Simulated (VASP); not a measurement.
Crystal: SrMg.

```
CELL_PARAMETERS angstrom
2.04181 1.17884 5.52242
-2.04181 1.17884 5.52242
0.00000 -2.35768 5.52242
ATOMIC_POSITIONS crystal
Sr 0.50000 0.50000 0.50000
Mg 0.00000 0.00000 0.00000
```

The cell comes from a database or a generator and needn't be the stable form of this composition.

| Property | Result |
| --- | --- |
| Program | VASP 6.6.1 |
| Task | relaxation of cell and atoms |
| Functional | LDA |
| Potentials or basis | VASP PAW LDA potentials, release 64 (Sr_sv, Mg) |
| Cutoff | 600 eV |
| k mesh | 6 × 6 × 6 |
| Occupations | fermi-dirac, width 0.05 eV |
| Spin | no spin polarisation |

At the start: pressure -1.5 GPa; volume 39.88 Å³/atom.

**Question.** How do energy, volume and symmetry change on relaxing?

**Answer.** Over 7 steps the energy falls by 26.9 meV/atom and the volume is 34.99 Å³/atom (-12.2 %); space group R-3m (No. 166, to 0.05 Å).

The path:
```
step  energy change (eV)  largest force (eV/Å)  pressure (GPa)  volume (Å³)
   1              0.0000                0.0000           -1.55        79.75
   2             -0.0323                0.0000           -0.78        75.39
   3             -0.0417                0.0000           -0.06        72.04
   4             -0.0418                0.0000            0.03        71.69
   5             -0.0465                0.0000            0.03        71.29
   6             -0.0538                0.0000            0.05        70.05
   7             -0.0538                0.0000            0.05        69.99
```

Final structure:
```cif
data_structure
_symmetry_space_group_name_H-M 'P 1'
_symmetry_Int_Tables_number 1
_cell_length_a 5.9475
_cell_length_b 5.9475
_cell_length_c 5.9475
_cell_angle_alpha 37.519
_cell_angle_beta 37.519
_cell_angle_gamma 37.519
_cell_volume 69.99
loop_
_atom_site_label
_atom_site_type_symbol
_atom_site_fract_x
_atom_site_fract_y
_atom_site_fract_z
_atom_site_occupancy
Sr1 Sr 0.50000 0.50000 0.50000 1
Mg1 Mg 0.00000 0.00000 0.00000 1
```

Time and hardware: the LDA cell relaxation behind this (2 atoms in its input) took 5.1 min on one MPI rank of Intel Xeon Platinum 8488C (Sapphire Rapids). The command was `mpirun -np 1 vasp_std > vasp.out`. The host was shared with other jobs.
